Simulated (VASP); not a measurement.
## MoSe2 with AM05: from relaxation to properties

Aim: relax MoSe2 with AM05, compute its properties on that cell and hold them against experiment. The steps: full relaxation (AM05), second relaxation, single point with fields (AM05), band structure (AM05), total and projected DOS (AM05), zone-centre phonons (AM05), response to an electric field (AM05), independent-particle dielectric function (AM05), core-level energies (AM05), band structure (AM05 + SOC), bands along the symmetry lines (HSE06) and band structure (TB-mBJ). The start is a cell from a database of measured crystal structures.

Main program and level: VASP 6.6.1; AM05; plane waves and PAW (Mo_sv, Se), in the first sound run; inputs show where later runs differ.

Experimental background.

For MoSe2, 2H (pristine commercial platelets on fused silica), “Mn-Intercalated MoSe2 under pressure: electronic structure and vibrational characterization of a dilute magnetic semiconductor” (2019, arxiv:1906.09923) gives, by XRD, Rietveld refinement: lattice constant a 3.285 ± 0.003 Å; lattice constant c 12.921 ± 0.003 Å; Raman mode (E1g) 167.8 ± 0.6 cm⁻¹ [weak line, forbidden in backscattering from the basal plane]; Raman mode (A1g) 240.6 ± 0.6 cm⁻¹.

“Raman Scattering with infrared excitation resonant with MoSe2 indirect band gap” (2022, arxiv:2208.02505) reports for MoSe2, 2H, by FTIR transmission, Tauc procedure (commercial single crystal, 300 K): band gap (indirect gap from Tauc analysis of absorbance) 1.16 ± 0.02 eV [Tauc extrapolation of absorbance; indirect phonon-assisted edge, differs from the PL …].

The database entry behind the starting cell has ideal inner coordinates that were not refined, so it need not match the best structure at ambient conditions.

### 1. Starting point

Before any relaxation, the start is as follows. The structure is hexagonal, space group P6_3/mmc (No. 194). Conventional cell: a = 3.288 Å, b = 3.288 Å, c = 12.900 Å, α = 90.00°, β = 90.00°, γ = 120.00°. Nearest to Mo lie 6 Se at 2.49 Å. Nearest to Se lie 3 Mo at 2.49 Å. Farther neighbours and most contacts between anions are not listed.

Coordinates:

```xyz
6
Lattice="3.2880 0.0000 0.0000 -1.6440 2.8475 0.0000 0.0000 0.0000 12.9000" Properties=species:S:1:pos:R:3 pbc="T T T"
Mo    0.0000    1.8983    3.2250
Mo    1.6440    0.9492    9.6750
Se    0.0000    1.8983    8.0625
Se    1.6440    0.9492    1.6125
Se    0.0000    1.8983   11.2875
Se    1.6440    0.9492    4.8375
```

### 2. Full relaxation (AM05)

The start need not lie at this functional's minimum. ISIF = 3 frees volume, shape and positions, and EDIFFG sets the threshold on forces and stress at which the search stops. AM05 is built from the electron gas and the surface model, and does well on lattice constants.

INCAR

```
SYSTEM = MoSe2
PREC = Accurate
ENCUT = 400
EDIFF = 1E-06
NELM = 100
ISMEAR = 0
SIGMA = 0.05
LREAL = .FALSE.
ALGO = Normal
GGA = AM
NBANDS = 32
LORBIT = 11
LWAVE = .FALSE.
LCHARG = .FALSE.
KPAR = 4
IBRION = 2
NSW = 60
ISIF = 3
EDIFFG = -0.01
```

POSCAR

```
MoSe2
1.0
    3.2880000000      0.0000000000      0.0000000000
   -1.6440000000      2.8474915276      0.0000000000
    0.0000000000      0.0000000000     12.9000000000
Mo Se
2 4
Direct
    0.3333333333      0.6666666667      0.2500000000
    0.6666666667      0.3333333333      0.7500000000
    0.3333333333      0.6666666667      0.6250000000
    0.6666666667      0.3333333333      0.1250000000
    0.3333333333      0.6666666667      0.8750000000
    0.6666666667      0.3333333333      0.3750000000
```

KPOINTS

```
Automatic mesh
0
Gamma
8 8 2
0 0 0
```

The projector-augmented-wave data sets are Mo_sv and Se (PBE family, release 64).

Command:

```
$ mpirun -np 4 vasp_std
```

The log of the run:

```text
[banner, memory and clock lines left out]
running    4 mpi-ranks, on    1 nodes
 distrk:  each k-point on    1 cores,    4 groups
 distr:  one band on    1 cores,    1 groups

 POSCAR found type information on POSCAR MoSe
 POSCAR found :  2 types and       6 ions
|                                                                             |
|               ----> ADVICE to this user running VASP <----                  |
|                                                                             |
|     You enforced a specific xc type in the INCAR file but a different       |
|     [... a line on the potential file left out ...]
|     I HOPE YOU KNOW WHAT YOU ARE DOING!                                     |
|                                                                             |

 LDA part: xc-table for (Slater+PW92), standard interpolation
 POSCAR, INCAR and KPOINTS ok, starting setup
 FFT: planning ... GRIDC
 FFT: planning ... GRID_SOFT
 FFT: planning ... GRID
 WAVECAR not read
 entering main loop
       N       E                     dE             d eps       ncg     rms          rms(c)
DAV:   1     0.377358215393E+03    0.37736E+03   -0.25481E+04  1448   0.123E+03
DAV:   2    -0.246127056567E+02   -0.40197E+03   -0.39102E+03  1592   0.341E+02
DAV:   3    -0.433085244037E+02   -0.18696E+02   -0.18528E+02  1632   0.663E+01
DAV:   4    -0.436246741214E+02   -0.31615E+00   -0.31511E+00  1544   0.840E+00
DAV:   5    -0.436324588957E+02   -0.77848E-02   -0.77796E-02  1664   0.111E+00    0.284E+01
DAV:   6    -0.422465445440E+02    0.13859E+01   -0.12539E+01  1384   0.194E+01    0.783E+00
DAV:   7    -0.419369003813E+02    0.30964E+00   -0.72118E+00  1376   0.129E+01    0.715E+00
DAV:   8    -0.416192010412E+02    0.31770E+00   -0.11493E+00  1576   0.590E+00    0.176E+00
DAV:   9    -0.416215518217E+02   -0.23508E-02   -0.10950E-01  1664   0.159E+00    0.920E-01
DAV:  10    -0.416183411234E+02    0.32107E-02   -0.22438E-02  1600   0.904E-01    0.105E-01
DAV:  11    -0.416185506757E+02   -0.20955E-03   -0.74537E-04  1560   0.149E-01    0.467E-02
DAV:  12    -0.416185914915E+02   -0.40816E-04   -0.31999E-04  1624   0.983E-02    0.278E-02
DAV:  13    -0.416186158695E+02   -0.24378E-04   -0.47639E-05  1384   0.308E-02    0.164E-02
DAV:  14    -0.416186194129E+02   -0.35434E-05   -0.16371E-05  1456   0.199E-02    0.515E-03
DAV:  15    -0.416186196695E+02   -0.25667E-06   -0.58660E-07  1080   0.403E-03
   1 F= -.41618620E+02 E0= -.41618620E+02  d E =-.416186E+02
 curvature:   0.00 expect dE= 0.000E+00 dE for cont linesearch  0.000E+00
 trial: gam= 0.00000 g(F)=  0.988E-01 g(S)=  0.238E+00 ort = 0.000E+00 (trialstep = 0.100E+01)
 search vector abs. value=  0.337E+00
 bond charge predicted
       N       E                     dE             d eps       ncg     rms          rms(c)
DAV:   1    -0.439084168287E+02   -0.22898E+01   -0.52128E+01  1288   0.534E+01    0.125E+01
DAV:   2    -0.429537778091E+02    0.95464E+00   -0.26927E+01  1480   0.281E+01    0.655E+00
DAV:   3    -0.415972653743E+02    0.13565E+01   -0.64079E+00  1416   0.112E+01    0.257E+00
DAV:   4    -0.415361715492E+02    0.61094E-01   -0.43562E-01  1320   0.332E+00    0.968E-01
DAV:   5    -0.415198335672E+02    0.16338E-01   -0.74602E-02  1464   0.151E+00    0.281E-01
DAV:   6    -0.415204127365E+02   -0.57917E-03   -0.67492E-03  1568   0.399E-01    0.167E-01
DAV:   7    -0.415204345080E+02   -0.21772E-04   -0.54869E-04  1528   0.114E-01    0.501E-02
DAV:   8    -0.415204605609E+02   -0.26053E-04   -0.12335E-04  1656   0.479E-02    0.153E-02
DAV:   9    -0.415204738232E+02   -0.13262E-04   -0.20837E-05  1296   0.194E-02    0.561E-03
DAV:  10    -0.415204739411E+02   -0.11787E-06   -0.88464E-07  1000   0.526E-03
   2 F= -.41520474E+02 E0= -.41520474E+02  d E =0.981457E-01
[... from here on, the cycles between the ionic steps are left out ...]
   3 F= -.41680623E+02 E0= -.41680623E+02  d E =-.620033E-01
   4 F= -.41680668E+02 E0= -.41680668E+02  d E =-.620482E-01
   5 F= -.41695485E+02 E0= -.41695485E+02  d E =-.148176E-01
   6 F= -.41695490E+02 E0= -.41695490E+02  d E =-.148222E-01
   7 F= -.41695485E+02 E0= -.41695485E+02  d E =-.148176E-01
   8 F= -.41696072E+02 E0= -.41696072E+02  d E =-.586422E-03
   9 F= -.41697566E+02 E0= -.41697566E+02  d E =-.208010E-02
  10 F= -.41699374E+02 E0= -.41699374E+02  d E =-.388889E-02
  11 F= -.41698428E+02 E0= -.41698428E+02  d E =-.294289E-02
  12 F= -.41699651E+02 E0= -.41699651E+02  d E =-.416550E-02
  13 F= -.41699776E+02 E0= -.41699776E+02  d E =-.125296E-03
  14 F= -.41700135E+02 E0= -.41700135E+02  d E =-.484449E-03
  15 F= -.41700781E+02 E0= -.41700781E+02  d E =-.113015E-02
  16 F= -.41701793E+02 E0= -.41701793E+02  d E =-.214220E-02
  17 F= -.41702774E+02 E0= -.41702774E+02  d E =-.312354E-02
  18 F= -.41702817E+02 E0= -.41702817E+02  d E =-.316601E-02
  19 F= -.41702818E+02 E0= -.41702818E+02  d E =-.316666E-02
  20 F= -.41702936E+02 E0= -.41702936E+02  d E =-.118114E-03
  21 F= -.41703191E+02 E0= -.41703191E+02  d E =-.373651E-03
  22 F= -.41703238E+02 E0= -.41703238E+02  d E =-.419916E-03
 curvature:  -0.92 expect dE=-0.111E-03 dE for cont linesearch -0.201E-04
 ZBRENT: bracketing found
 ZBRENT: interpolating
 opt :   1.0556  next Energy=   -41.703279 (dE=-0.462E-03)
 bond charge predicted
       N       E                     dE             d eps       ncg     rms          rms(c)
DAV:   1    -0.417040442233E+02   -0.80679E-03   -0.38023E-02  1280   0.119E+00    0.165E-01
DAV:   2    -0.417034737192E+02    0.57050E-03   -0.38856E-03  1512   0.332E-01    0.102E-01
DAV:   3    -0.417033188891E+02    0.15483E-03   -0.58505E-04  1424   0.128E-01    0.378E-02
DAV:   4    -0.417032726499E+02    0.46239E-04   -0.19235E-04  1416   0.686E-02    0.170E-02
DAV:   5    -0.417032724599E+02    0.18996E-06   -0.12732E-05  1288   0.162E-02    0.557E-03
DAV:   6    -0.417032724298E+02    0.30159E-07   -0.17188E-06   848   0.635E-03
  23 F= -.41703272E+02 E0= -.41703272E+02  d E =-.454842E-03
 curvature:  -1.93 expect dE=-0.588E-05 dE for cont linesearch -0.341E-06
 trial: gam= 0.00000 g(F)=  0.648E-06 g(S)=  0.240E-05 ort =-0.247E-04 (trialstep = 0.320E+00)
 search vector abs. value=  0.305E-05
 reached required accuracy - stopping structural energy minimisation
```

Wall time 5.4 min (4 MPI ranks of Intel Xeon Platinum 8375C at 2.90GHz (Ice Lake), shared host); peak memory 0.89 GiB; 21 min of CPU time.

Lines that name or quote the potential files are left out of all logs, and their timing lines are given in words.

OUTCAR, selected parts (step 2):

```text
ion  position               nearest neighbor table
   1  0.333  0.667  0.250-   4 2.49   6 2.49   4 2.49   6 2.49   4 2.49   6 2.49
   2  0.667  0.333  0.750-   3 2.49   5 2.49   3 2.49   5 2.49   3 2.49   5 2.49
   3  0.333  0.667  0.625-   2 2.49   2 2.49   2 2.49
   4  0.667  0.333  0.125-   1 2.49   1 2.49   1 2.49
   5  0.333  0.667  0.875-   2 2.49   2 2.49   2 2.49
   6  0.667  0.333  0.375-   1 2.49   1 2.49   1 2.49

  LATTYP: Found a hexagonal cell.
 ALAT       =     3.2880000000
 C/A-ratio  =     3.9233576642

 Subroutine GETGRP returns: Found 24 space group operations
 (whereof 12 operations were pure point group operations)

The static configuration has the point symmetry D_3d.
 The point group associated with its full space group is D_6h.

 Found     20 irreducible k-points:

   k-points           NKPTS =     20   k-points in BZ     NKDIM =     20   number of bands    NBANDS=     32

   dimension x,y,z NGX =    24 NGY =   24 NGZ =   84
   dimension x,y,z NGXF=    48 NGYF=   48 NGZF=  168

   ENCUT  =  400.0 eV  29.40 Ry    5.42 a.u.   5.36  5.36 21.04*2*pi/ulx,y,z

   NELECT =      52.0000    total number of electrons

 k-points in reciprocal lattice and weights: Automatic mesh
   0.00000000  0.00000000  0.00000000       0.008
   0.12500000  0.00000000  0.00000000       0.047
   0.25000000  0.00000000  0.00000000       0.047
   0.37500000  0.00000000  0.00000000       0.047
   0.50000000  0.00000000  0.00000000       0.023
   0.12500000  0.12500000  0.00000000       0.047
   0.25000000  0.12500000  0.00000000       0.094
   0.37500000  0.12500000  0.00000000       0.094
   0.25000000  0.25000000  0.00000000       0.047
[...]
0.25000000  0.25000000  0.50000000       0.047
   0.37500000  0.25000000  0.50000000       0.047

 average (electrostatic) potential at core
       1 -75.6018       2 -75.6018       3 -52.2889       4 -52.2889       5 -52.2889
       6 -52.2889

 E-fermi :   5.9576

 k-point     1 :       0.0000    0.0000    0.0000
  band No.  band energies     occupation
    ...
     22       4.4207      2.00000
     23       4.4207      2.00000
     24       4.6018      2.00000
     25       4.7987      2.00000
     26       5.6915      2.00000
     27       8.5074      0.00000
     28       8.5074      0.00000
     29       8.5397      0.00000
     30       8.5397      0.00000
     31       8.7420      0.00000
    ...

 k-point     2 :       0.1250    0.0000    0.0000
  band No.  band energies     occupation
    ...
     22       4.0814      2.00000
     23       4.3840      2.00000
     24       4.8258      2.00000
     25       5.0339      2.00000
     26       5.4351      2.00000
     27       7.8913      0.00000
     28       8.0170      0.00000
     29       8.1466      0.00000
     30       8.1967      0.00000
     31       8.4051      0.00000
    ...

 k-point     3 :       0.2500    0.0000    0.0000
  band No.  band energies     occupation
    ...
     22       4.1477      2.00000
     23       4.1831      2.00000
     24       4.4798      2.00000
     25       4.5987      2.00000
     26       4.7248      2.00000
     27       7.1175      0.00000
     28       7.8122      0.00000
     29       7.8302      0.00000
     30       7.9552      0.00000
     31       7.9603      0.00000
    ...

  Total        0.0118389      0.0118389     -0.0043104      0.0000000      0.0000000      0.0000000
  in kB        0.1506768      0.1506768     -0.0548593      0.0000000      0.0000000      0.0000000
  external PRESSURE =       0.0821648 kB  Pullay stress =       0.0000000 kB

  energy-cutoff  :      400.00
  volume of cell :      125.89
      direct lattice vectors                 reciprocal lattice vectors
     3.264105148  0.000000000 -0.000000000     0.306362680  0.176878576 -0.000000000
    -1.632052574  2.826797979  0.000000000    -0.000000000  0.353757151 -0.000000000
     0.000000000  0.000000000 13.643261777     0.000000000 -0.000000000  0.073296255

 POSITION                                       TOTAL-FORCE (eV/Angst)
 -----------------------------------------------------------------------------------
     -0.00000      1.88453      3.41082         0.000000      0.000000      0.000000
      1.63205      0.94227     10.23245        -0.000000     -0.000000      0.000000
     -0.00000      1.88453      8.56946        -0.000000     -0.000000      0.001832
      1.63205      0.94227      1.74783        -0.000000     -0.000000      0.001832
     -0.00000      1.88453     11.89543        -0.000000     -0.000000     -0.001832
      1.63205      0.94227      5.07380        -0.000000     -0.000000     -0.001832
 -----------------------------------------------------------------------------------
    total drift:                               -0.000000      0.000000     -0.000000

  FREE ENERGIE OF THE ION-ELECTRON SYSTEM (eV)
  ---------------------------------------------------
  free  energy   TOTEN  =       -41.7032724298 eV

  energy  without entropy=      -41.7032724298  energy(sigma->0) =      -41.70327243

 reached required accuracy - stopping structural energy minimisation

 total charge
# of ion       s       p       d       tot
------------------------------------------
    1        2.280   6.195   3.980  12.456
    2        2.280   6.195   3.980  12.456
    3        1.478   2.330   0.066   3.875
    4        1.478   2.330   0.066   3.875
    5        1.478   2.330   0.066   3.875
    6        1.478   2.330   0.066   3.875
--------------------------------------------------
tot         10.473  21.713   8.226  40.412

[... 3 further parts left out ...]
```

CONTCAR:

```
MoSe2
   1.00000000000000
     3.2641051483395942    0.0000000000000000   -0.0000000000000000
    -1.6320525741697971    2.8267979790433793    0.0000000000000000
     0.0000000000000000    0.0000000000000000   13.6432617769453373
  Mo              Se
     2     4
Direct
     0.3333333332999970    0.6666666667000030    0.2500000000000000
     0.6666666667000030    0.3333333332999970    0.7500000000000000
     0.3333333332999970    0.6666666667000030    0.6281094965296331
     0.6666666667000030    0.3333333332999970    0.1281094965296331
     0.3333333332999970    0.6666666667000030    0.8718905034703669
     0.6666666667000030    0.3333333332999970    0.3718905034703670
```

The gap is read on the k-mesh alone, so it is an upper bound where the band edges lie off the mesh. The bonds form layers, held to each other by dispersion, which AM05 lacks, so the spacing between them is unreliable. The PAW data sets were made with PBE, which is usual practice but a small mismatch for other functionals. The run keeps the 24 symmetry operations of its start, so it cannot find a distortion of lower symmetry.

Relaxation path (22 of 23):

```csv
step,energy less that of the first step (eV),largest force (eV/Å),pressure (GPa),volume (Å³)
1,0.0000,0.7155,2.97,120.78
2,0.0981,1.0781,-6.75,127.35
3,-0.0620,0.0371,-1.16,123.24
4,-0.0620,0.0194,-1.05,123.18
5,-0.0769,0.0536,0.11,121.66
6,-0.0769,0.0530,0.09,121.68
7,-0.0769,0.0522,0.07,121.71
8,-0.0775,0.0422,0.12,121.83
9,-0.0789,0.0110,0.22,122.19
10,-0.0808,0.0532,0.47,122.90
11,-0.0798,0.1841,0.99,124.31
13,-0.0812,0.1041,0.65,123.49
14,-0.0815,0.0978,0.62,123.63
15,-0.0822,0.0862,0.50,123.90
16,-0.0832,0.0632,0.31,124.45
17,-0.0842,0.0177,-0.07,125.54
18,-0.0842,0.0045,-0.18,125.86
19,-0.0842,0.0065,-0.16,125.81
20,-0.0843,0.0058,-0.14,125.82
21,-0.0846,0.0025,-0.07,125.85
22,-0.0846,0.0044,0.06,125.91
23,-0.0847,0.0018,0.01,125.89
```

```csv
"conventional cell, symmetrised",before,after,change
a (Å),3.288,3.264,-0.7 %
b (Å),3.288,3.264,-0.7 %
c (Å),12.900,13.643,+5.8 %
volume (Å³/atom),20.13,20.98,+4.2 %
```

The atoms that moved most (Å, as changes of fractional coordinates times the final cell):

```csv
atom,dx,dy,dz,length
Se4,0.000,0.000,0.042,0.042
Se3,0.000,0.000,0.042,0.042
Se6,0.000,0.000,-0.042,0.042
Se5,0.000,0.000,-0.042,0.042
```

The relaxed structure:

```xyz
6
Lattice="3.2641 0.0000 0.0000 -1.6321 2.8268 0.0000 0.0000 0.0000 13.6433" Properties=species:S:1:pos:R:3 pbc="T T T"
Mo    0.0000    1.8845    3.4108
Mo    1.6321    0.9423   10.2324
Se    0.0000    1.8845    8.5695
Se    1.6321    0.9423    1.7478
Se    0.0000    1.8845   11.8954
Se    1.6321    0.9423    5.0738
```

Numbers from this step:

```
electrons                       : 52
bands                           : 32
irreducible k-points            : 20
symmetry operations             : 24
free energy (TOTEN)             : -41.70 eV
Fermi energy                    : 5.958 eV
pressure                        : 0.008216 GPa
metallic                        : no
valence top at k                : 0, 0, 0
conduction bottom at k          : 0.25, 0.125, 0
least direct gap at k           : 0.375, 0.25, 0
SCF cycles over all ionic steps : 165
gap on the k-mesh               : 1.220 eV
least direct gap on the k-mesh  : 1.757 eV
```

It ends with a largest force of 0.002 eV/Å and a pressure of 0.01 GPa. The volume lies +4.2 % from that of the database's start.

[end of part 1 of 10]

[Lines on the potential files, build, host, timing and source positions are cut from VASP's logs without a mark.]

[Logs are printed without paths, hosts, clocks, repeated set-up lines and the standing remarks that a program may print on its own settings, such as how far it seeks lower states.]

[Hosts, paths, dates, database ids (printed as entryN), source tags and the programs' standing remarks are cut or masked in the printed files.]

[A measured line is paired with the nearest computed mode of its activity, which favours agreement.]

[In band tables of VASP the shares of atoms and orbitals are scaled to a sum of 1 inside the atoms' spheres.]
